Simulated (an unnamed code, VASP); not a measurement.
# LiTi8B16 in two plane-wave programs

Wanted: the spread between two codes on one cell, functional and k mesh. The structure shown is the end of the VASP relaxation below.

Main program and level: unnamed code; plane waves, with VASP 6.6.1 beside it; single point at PBEsol.

## Step 1: Set-up

The cell holds 25 atoms: 8 Ti, 16 B and 1 Li. Cell: a = 6.045 Å, b = 6.045 Å, c = 6.375 Å, α = 90.0°, β = 90.0°, γ = 120.0°. It derives from TiB2. Nearest the centre at fractional (0.083, 0.167, 0.125): Li25 at 1.19 Å, B17 at 1.33 Å, Ti1 at 1.34 Å, B13 at 1.68 Å, B9 at 1.69 Å, B23 at 2.44 Å, B19 at 2.45 Å, Ti2 at 2.54 Å.

## Step 2: VASP: relaxation, PBEsol

This run makes the geometry at which the two programs are then compared.

Lines of VASP's logs that name or quote its potential files are left out.

The input, INCAR:

```
SYSTEM = LiTi8B16
PREC = Normal
ENCUT = 320
EDIFF = 1E-05
NELM = 120
ISMEAR = 1
SIGMA = 0.15
LREAL = Auto
ALGO = Fast
GGA = PS
NBANDS = 60
LASPH = .TRUE.
LORBIT = 11
LWAVE = .FALSE.
LCHARG = .FALSE.
KPAR = 5
IBRION = 2
NSW = 60
ISIF = 2
EDIFFG = -0.05
POTIM = 0.4
MAXMIX = 40
ISYM = 0
```

The input, POSCAR:

```
LiTi8B16
1.0
    6.0445575198      0.0000000000      0.0000000000
   -3.0222787598      5.2347403666      0.0000000000
    0.0000000000      0.0000000000      6.3750094388
Ti B Li
8 16 1
Direct
    0.0023047930     -0.0013189411     -0.0046488348
   -0.0012156713     -0.0017033439      0.5024323849
   -0.0024747499      0.4937691304     -0.0037495257
    0.0042228122      0.5025971298      0.4979913963
    0.5008477154      0.0017023712      0.0014695016
    0.5033892448      0.0009799364      0.4997024998
    0.5011603341      0.5040336014     -0.0070614932
    0.4996042632      0.5001260811      0.4955283236
    0.3331903828      0.1641783636      0.2527057052
    0.3341960722      0.1692232528      0.7538238174
    0.3329274534      0.6633208611      0.2452492035
    0.3389222604      0.6662414604      0.7478397994
    0.8334449899      0.1659353550      0.2526733835
    0.8334718597      0.1667191987      0.7477581846
    0.8329120117      0.6627166456      0.2520890618
    0.8354630495      0.6608414072      0.7422628217
    0.1735750573      0.3430679053      0.2468598483
    0.1636535283      0.3355835651      0.7473624460
    0.1643273351      0.8320033057      0.2516690237
    0.1658564613      0.8343950205      0.7494461710
    0.6632608826      0.3321113960      0.2470183584
    0.6645412854      0.3290394577      0.7465713169
    0.6713858074      0.8331301361      0.2498308959
    0.6675552495      0.8317253949      0.7492830274
    0.1686128855      0.3344123394     -0.0036370040
```

The input, KPOINTS:

```
Automatic mesh
0
Gamma
4 4 3
0 0 0
```

The projector-augmented-wave data sets are Ti, B and Li (PBE family, release 64).

On the command line:

```console
$ mpirun -np 5 vasp_std
```

Numbers of over 12 decimals in the logs are rounded to 6 here.

What it wrote:

```text
[banner, memory and clock lines left out]
running    5 mpi-ranks, on    1 nodes
 distrk:  each k-point on    1 cores,    5 groups
 distr:  one band on    1 cores,    1 groups

 POSCAR found type information on POSCAR TiB Li
 POSCAR found :  3 types and      25 ions
|                                                                             |
|           W    W    AA    RRRRR   N    N  II  N    N   GGGG   !!!           |
|           W    W   A  A   R    R  NN   N  II  NN   N  G    G  !!!           |
|           W    W  A    A  R    R  N N  N  II  N N  N  G       !!!           |
|           W WW W  AAAAAA  RRRRR   N  N N  II  N  N N  G  GGG   !            |
|           WW  WW  A    A  R   R   N   NN  II  N   NN  G    G                |
|           W    W  A    A  R    R  N    N  II  N    N   GGGG   !!!           |
|                                                                             |
|     For optimal performance we recommend to set                             |
|       NCORE = 2 up to number-of-cores-per-socket                            |
|     NCORE specifies how many cores store one orbital (NPAR=cpu/NCORE).      |
|     This setting can greatly improve the performance of VASP for DFT.       |
|     The default, NCORE=1 might be grossly inefficient on modern             |
|     multi-core architectures or massively parallel machines. Do your        |
|     Unfortunately you need to use the default for GW and RPA                |
|     calculations (for HF NCORE is supported but not extensively tested      |
|     yet).                                                                   |
|                                                                             |

|                                                                             |
|               ----> ADVICE to this user running VASP <----                  |
|                                                                             |
|     You enforced a specific xc type in the INCAR file but a different       |
|     [... a line on the potential file left out ...]
|     I HOPE YOU KNOW WHAT YOU ARE DOING!                                     |
|                                                                             |

 LDA part: xc-table for (Slater+PW92), standard interpolation
 POSCAR, INCAR and KPOINTS ok, starting setup
 FFT: planning ... GRIDC
 FFT: planning ... GRID_SOFT
 FFT: planning ... GRID
 WAVECAR not read
 entering main loop
       N       E                     dE             d eps       ncg     rms          rms(c)
DAV:   1     0.452957832444E+03    0.45296E+03   -0.20931E+04  3192   0.849E+02
DAV:   2    -0.138013672672E+03   -0.59097E+03   -0.55485E+03  3184   0.266E+02
DAV:   3    -0.232946989108E+03   -0.94933E+02   -0.92304E+02  4372   0.111E+02
DAV:   4    -0.236810374916E+03   -0.38634E+01   -0.38223E+01  4088   0.236E+01
DAV:   5    -0.236899194436E+03   -0.88820E-01   -0.88675E-01  4128   0.335E+00    0.681E+01
RMM:   6    -0.195060497269E+03    0.41839E+02   -0.15460E+02  3131   0.480E+01    0.108E+01
RMM:   7    -0.198681882321E+03   -0.36214E+01   -0.50407E+01  3195   0.192E+01    0.162E+01
RMM:   8    -0.199166390479E+03   -0.48451E+00   -0.56813E+00  3191   0.857E+00    0.120E+01
RMM:   9    -0.201586330888E+03   -0.24199E+01   -0.63935E+00  3145   0.700E+00    0.114E+01
RMM:  10    -0.198913903548E+03    0.26724E+01   -0.43490E+00  3122   0.106E+01    0.150E+01
RMM:  11    -0.198921753894E+03   -0.78503E-02   -0.17181E+01  3724   0.140E+01    0.222E+01
RMM:  12    -0.207399840393E+03   -0.84781E+01   -0.28510E+01  4051   0.192E+01    0.337E+01
RMM:  13    -0.208074346098E+03   -0.67451E+00   -0.71794E-01  3181   0.351E+00    0.338E+01
RMM:  14    -0.203650895737E+03    0.44235E+01   -0.22565E+00  3252   0.656E+00    0.268E+01
[...]
RMM:  25    -0.197948806504E+03    0.31276E-02   -0.31509E-02  3169   0.445E-01    0.828E-01
RMM:  26    -0.197948353811E+03    0.45269E-03   -0.73179E-03  3175   0.222E-01    0.715E-01
RMM:  27    -0.197948102835E+03    0.25098E-03   -0.15309E-03  3155   0.156E-01    0.389E-01
RMM:  28    -0.197947765884E+03    0.33695E-03   -0.16972E-03  3158   0.140E-01    0.848E-02
RMM:  29    -0.197947800038E+03   -0.34154E-04   -0.54669E-04  3071   0.590E-02    0.907E-02
RMM:  30    -0.197947783459E+03    0.16578E-04   -0.33822E-04  3141   0.716E-02    0.190E-02
RMM:  31    -0.197947802990E+03   -0.19531E-04   -0.18542E-04  2871   0.293E-02    0.158E-02
RMM:  32    -0.197947795019E+03    0.79716E-05   -0.51737E-05  2625   0.313E-02
   1 F= -.19794780E+03 E0= -.19794220E+03  d E =-.197948E+03
[... from here on, the cycles between the ionic steps are left out ...]
   2 F= -.20078633E+03 E0= -.20078370E+03  d E =-.283854E+01
   3 F= -.20081595E+03 E0= -.20081356E+03  d E =-.286815E+01
   4 F= -.20090404E+03 E0= -.20090092E+03  d E =-.880876E-01
   5 F= -.20090786E+03 E0= -.20090457E+03  d E =-.919082E-01
   6 F= -.20091575E+03 E0= -.20091240E+03  d E =-.788980E-02
   7 F= -.20091625E+03 E0= -.20091290E+03  d E =-.838766E-02
 curvature:  -0.76 expect dE=-0.152E-02 dE for cont linesearch -0.251E-05
 trial: gam= 0.14038 g(F)=  0.200E-02 g(S)=  0.000E+00 ort = 0.213E-03 (trialstep = 0.109E+01)
 search vector abs. value=  0.233E-02
 bond charge predicted
       N       E                     dE             d eps       ncg     rms          rms(c)
DAV:   1    -0.200917549707E+03   -0.13059E-02   -0.81158E-02  3224   0.109E+00    0.615E-02
RMM:   2    -0.200917552421E+03   -0.27140E-05   -0.13867E-03  3122   0.196E-01    0.108E-01
RMM:   3    -0.200917572236E+03   -0.19815E-04   -0.50265E-04  3206   0.776E-02    0.785E-02
RMM:   4    -0.200917545308E+03    0.26928E-04   -0.84469E-05  3160   0.387E-02    0.446E-02
RMM:   5    -0.200917541588E+03    0.37203E-05   -0.40555E-05  2720   0.192E-02
   8 F= -.20091754E+03 E0= -.20091422E+03  d E =-.129580E-02
 trial-energy change:   -0.001296  1 .order   -0.001270   -0.002212   -0.000327
 step:   1.2814(harm=  1.2814)  dis= 0.00542  next Energy=  -200.917544 (dE=-0.130E-02)
 reached required accuracy - stopping structural energy minimisation
```

Parts of OUTCAR (step 2):

```text
ion  position               nearest neighbor table
   1  0.002  0.999  0.995-  25 1.76  10 2.32  20 2.32  24 2.35  14 2.37  18 2.37  19 2.37  23 2.37
                             9 2.39  16 2.39  15 2.40  13 2.41  17 2.41   5 3.00   3 3.01   7 3.01
   2  0.999  0.998  0.502-  16 2.34  20 2.34  24 2.34  14 2.34  23 2.35  18 2.36  19 2.36  13 2.36
                             9 2.37  15 2.37  10 2.38  17 2.43   6 3.00   4 3.01   8 3.01   8 3.03
   3  0.998  0.494  0.996-  25 1.73  18 2.32  14 2.33  17 2.34  22 2.36  16 2.36  11 2.37  13 2.37
                            21 2.37  20 2.38  12 2.39  15 2.39  19 2.41   5 2.99   1 3.01   7 3.01
   4  0.004  0.503  0.498-  16 2.31  19 2.33  18 2.33  15 2.34  17 2.35  13 2.36  11 2.36  20 2.36
                            12 2.37  14 2.37  22 2.38  21 2.40   8 3.00   2 3.01   6 3.01   6 3.03
   5  0.501  0.002  0.001-  21 2.33   9 2.36  10 2.36  11 2.36  22 2.36  13 2.37  19 2.38  14 2.38
                            20 2.38  23 2.38  24 2.39  12 2.39   3 2.99   1 3.00   7 3.01   7 3.04
   6  0.503  0.001  0.500-  22 2.33  13 2.34  14 2.34   9 2.35  12 2.36  24 2.36  21 2.37  23 2.37
                            19 2.38  20 2.38  10 2.40  11 2.40   2 3.00   4 3.01   8 3.02   8 3.03
   7  0.501  0.504  0.993-  25 1.74  12 2.31  24 2.31  10 2.32  11 2.35  17 2.36  18 2.36  22 2.37
                            16 2.37  23 2.38  21 2.38  15 2.40   9 2.43   5 3.01   1 3.01   3 3.01
   8  0.500  0.500  0.496-  17 2.33  15 2.34   9 2.34  23 2.34  12 2.35  21 2.35  11 2.35  16 2.36
                            24 2.37  22 2.38  18 2.38  10 2.39   4 3.00   2 3.01   6 3.02   6 3.03
   9  0.333  0.164  0.253-  21 1.73  19 1.74  17 1.77   8 2.34   6 2.35   5 2.36   2 2.37   1 2.39
                            25 2.40   7 2.43
  10  0.334  0.169  0.754-  22 1.73  20 1.75  18 1.76  25 2.32   1 2.32   7 2.32   5 2.36   2 2.38
                             8 2.39   6 2.40
  11  0.333  0.663  0.245-  17 1.68  19 1.77  23 1.77  25 2.34   7 2.35   8 2.35   5 2.36   4 2.36
                             3 2.37   6 2.40
  12  0.339  0.666  0.748-  24 1.72  18 1.73  20 1.79   7 2.31   8 2.35  25 2.35   6 2.36   4 2.37
                             5 2.39   3 2.39
  13  0.833  0.166  0.253-  23 1.74  21 1.76  17 1.78   6 2.34   4 2.36   2 2.36   5 2.37   3 2.37
                            25 2.40   1 2.41
  14  0.833  0.167  0.748-  18 1.73  22 1.73  24 1.75   3 2.33   6 2.34   2 2.34  25 2.36   1 2.37
                             4 2.37   5 2.38
  15  0.833  0.663  0.252-  21 1.73  19 1.74  23 1.74   8 2.34   4 2.34   2 2.37   3 2.39   7 2.40
                             1 2.40
  16  0.835  0.661  0.742-  20 1.73  22 1.74  24 1.77   4 2.31   2 2.34   8 2.36   3 2.36   7 2.37
                             1 2.39
  17  0.174  0.343  0.247-  25 1.60  11 1.68   9 1.77  13 1.78   8 2.33   3 2.34   4 2.35   7 2.36
                             1 2.41   2 2.43
  18  0.164  0.336  0.747-  25 1.59  14 1.73  12 1.73  10 1.76   3 2.32   4 2.33   2 2.36   7 2.36
                             1 2.37   8 2.38
  19  0.164  0.832  0.252-  15 1.74   9 1.74  11 1.77   4 2.33   2 2.36   1 2.37   5 2.38   6 2.38
                             3 2.41
  20  0.166  0.834  0.749-  16 1.73  10 1.75  12 1.79   1 2.32   2 2.34   4 2.36   3 2.38   5 2.38
                             6 2.38
  21  0.663  0.332  0.247-   9 1.73  15 1.73  13 1.76   5 2.33   8 2.35   6 2.37   3 2.37   7 2.38
                             4 2.40
  22  0.665  0.329  0.747-  10 1.73  14 1.73  16 1.74   6 2.33   3 2.36   5 2.36   7 2.37   8 2.38
                             4 2.38
  23  0.671  0.833  0.250-  15 1.74  13 1.74  11 1.77   8 2.34   2 2.35   6 2.37   1 2.37   7 2.38
                             5 2.38
  24  0.668  0.832  0.749-  12 1.72  14 1.75  16 1.77   7 2.31   2 2.34   1 2.35   6 2.36   8 2.37
                             5 2.39
  25  0.169  0.334  0.996-  18 1.59  17 1.60   3 1.73   7 1.74   1 1.76  10 2.32  11 2.34  12 2.35
                            14 2.36   9 2.40  13 2.40

 Found     26 irreducible k-points:

   k-points           NKPTS =     26   k-points in BZ     NKDIM =     26   number of bands    NBANDS=     60

   dimension x,y,z NGX =    28 NGY =   28 NGZ =   28
   dimension x,y,z NGXF=    56 NGYF=   56 NGZF=   56

   ENCUT  =  320.0 eV  23.52 Ry    4.85 a.u.   8.82  8.82  9.30*2*pi/ulx,y,z

   NELECT =      81.0000    total number of electrons

 k-points in reciprocal lattice and weights: Automatic mesh
   0.00000000  0.00000000  0.00000000       0.021
   0.25000000 -0.00000000  0.00000000       0.042
   0.00000000  0.25000000  0.00000000       0.042
  -0.25000000  0.25000000  0.00000000       0.042
   0.50000000 -0.00000000  0.00000000       0.021
   0.00000000  0.50000000  0.00000000       0.021
   0.50000000  0.50000000  0.00000000       0.021
   0.25000000  0.25000000  0.00000000       0.042
  -0.25000000  0.50000000  0.00000000       0.042
[...]
0.25000000  0.50000000  0.33333333       0.042
   0.50000000 -0.25000000  0.33333333       0.042

 average (electrostatic) potential at core
       1 -22.6485       2 -22.6209       3 -22.6512       4 -22.6186       5 -22.8056
       6 -22.7448       7 -22.6479       8 -22.6217       9 -25.7083      10 -25.7087
      11 -25.7084      12 -25.7093      13 -25.7090      14 -25.7095      15 -25.5460
      16 -25.5443      17 -25.6818      18 -25.6825      19 -25.5512      20 -25.5519
      21 -25.5514      22 -25.5519      23 -25.5515      24 -25.5517      25 -25.0581

 E-fermi :   6.9733

 k-point     1 :       0.0000    0.0000    0.0000
  band No.  band energies     occupation
    ...
     39       6.1027      2.00000
     40       6.4990      2.00007
     41       6.5008      2.00008
     42       6.9752      0.97878
     43       6.9810      0.91408
     44       8.0947     -0.00000
     45       8.0972     -0.00000
     46       8.2411     -0.00000
     47       8.4760     -0.00000
     48       8.6232     -0.00000
    ...

 k-point     2 :       0.2500   -0.0000    0.0000
  band No.  band energies     occupation
    ...
     37       4.8419      2.00000
     38       5.6213      2.00000
     39       5.6616      2.00000
     40       6.4758      2.00003
     41       6.9269      1.49680
     42       7.1067     -0.01885
     43       7.2410     -0.03008
     44       8.0252     -0.00000
     45       8.0466     -0.00000
     46       8.4093     -0.00000
    ...

 k-point     3 :       0.0000    0.2500    0.0000
  band No.  band energies     occupation
    ...
     37       4.8424      2.00000
     38       5.6211      2.00000
     39       5.6623      2.00000
     40       6.4746      2.00003
     41       6.9272      1.49431
     42       7.1070     -0.01965
     43       7.2423     -0.02942
     44       8.0248     -0.00000
     45       8.0470     -0.00000
     46       8.4100     -0.00000
    ...

  Total       12.5034516     12.6281276     14.4178730      0.1751104     -0.0174341      0.0142514
  in kB       99.3116065    100.3018745    114.5173484      1.3908560     -0.1384745      0.1131950
  external PRESSURE =     104.7102765 kB  Pullay stress =       0.0000000 kB

  energy-cutoff  :      320.00
  volume of cell :      201.72
      direct lattice vectors                 reciprocal lattice vectors
     6.044557520  0.000000000  0.000000000     0.165438082  0.095515721  0.000000000
    -3.022278760  5.234740367  0.000000000     0.000000000  0.191031442  0.000000000
     0.000000000  0.000000000  6.375009439     0.000000000  0.000000000  0.156862513

 POSITION                                       TOTAL-FORCE (eV/Angst)
 -----------------------------------------------------------------------------------
      3.02545      5.03294      6.36637         0.001212      0.011718     -0.006120
      3.02739      5.21640      3.17713        -0.000714      0.000017      0.006886
      4.37002      2.71223      6.36544         0.010676     -0.001989      0.005075
      4.52356      2.62419      3.17693         0.007834     -0.001306      0.004167
      0.00499      5.23322      6.36472        -0.003642      0.000785      0.002154
      0.00394      5.23323      3.17787         0.005577      0.002378     -0.004016
      1.69003      2.71768      6.36577        -0.017922     -0.005832      0.001242
      1.53076      2.62451      3.17717         0.000259     -0.003804      0.004866
      1.50045      0.87943      1.57683         0.002216      0.003110     -0.007794
      1.49891      0.88071      4.78038         0.016644     -0.008578     -0.015182
      0.00560      3.47081      1.57535        -0.003174     -0.000990      0.008417
      0.00540      3.47131      4.77842        -0.003252     -0.002211      0.002151
      4.55364      0.87946      1.57645        -0.001754     -0.003349     -0.001514
      4.55348      0.87967      4.77904        -0.000735     -0.001356     -0.004537
      3.02824      3.48745      1.65016        -0.003957      0.003478      0.005472
      3.02829      3.48775      4.70589        -0.001183      0.003220     -0.009194
      0.00420      1.74404      1.80170         0.001394     -0.006010     -0.036052
      0.00309      1.74472      4.54961         0.008499     -0.008374      0.023376
     -1.49966      4.36365      1.59895        -0.005318      0.005528      0.008464
     -1.50036      4.36448      4.75691        -0.002007     -0.002613     -0.014514
      3.02714      1.73558      1.59940         0.002292      0.008208      0.005327
      3.02675      1.73625      4.75574         0.002702      0.005145     -0.002689
      1.51025      4.36420      1.60064         0.003536     -0.000825      0.001459
      1.51101      4.36427      4.75501        -0.007925     -0.002644     -0.003359
      0.01668      1.73860      6.36124        -0.011259      0.006294      0.025917
 -----------------------------------------------------------------------------------
    total drift:                                0.010415     -0.004872     -0.018399

  FREE ENERGIE OF THE ION-ELECTRON SYSTEM (eV)
  ---------------------------------------------------
  free  energy   TOTEN  =      -200.9175415877 eV

  energy  without entropy=     -200.9075899644  energy(sigma->0) =     -200.91422438

 reached required accuracy - stopping structural energy minimisation

 total charge
# of ion       s       p       d       tot
------------------------------------------
    1        0.502   0.836   3.041   4.379
    2        0.494   0.885   2.992   4.370
    3        0.501   0.836   3.036   4.373
    4        0.494   0.885   2.993   4.372
    5        0.461   0.815   2.880   4.155
    6        0.471   0.833   2.887   4.190
    7        0.502   0.836   3.042   4.380
    8        0.494   0.885   2.992   4.371
    9        0.684   1.325   0.000   2.009
   10        0.683   1.325   0.000   2.009
   11        0.684   1.326   0.000   2.010
   12        0.684   1.325   0.000   2.009
   13        0.684   1.325   0.000   2.009
   14        0.684   1.325   0.000   2.009
   15        0.703   1.370   0.000   2.073
   16        0.703   1.370   0.000   2.073
   17        0.710   1.377   0.000   2.088
   18        0.711   1.377   0.000   2.088
   19        0.693   1.349   0.000   2.042
   20        0.693   1.348   0.000   2.041
   21        0.693   1.349   0.000   2.042
   22        0.693   1.348   0.000   2.042
   23        0.693   1.349   0.000   2.042
   24        0.693   1.349   0.000   2.042
   25        0.322   0.661   0.000   0.983
--------------------------------------------------
tot         15.330  29.009  23.862  68.201

[... 3 further parts left out ...]
```

The data set Ti keeps the semicore shell frozen, which is cheaper and a little less accurate.

(Part 1 of 2 ends here.)

[Lines on the potential files, build, host, timing and source positions are cut from VASP's logs without a mark.]

[Logs are printed without paths, hosts, clocks, repeated set-up lines and the standing remarks that a program may print on its own settings, such as how far it seeks lower states.]

[Hosts, paths, dates, database ids (printed as entryN), source tags and the programs' standing remarks are cut or masked in the printed files.]
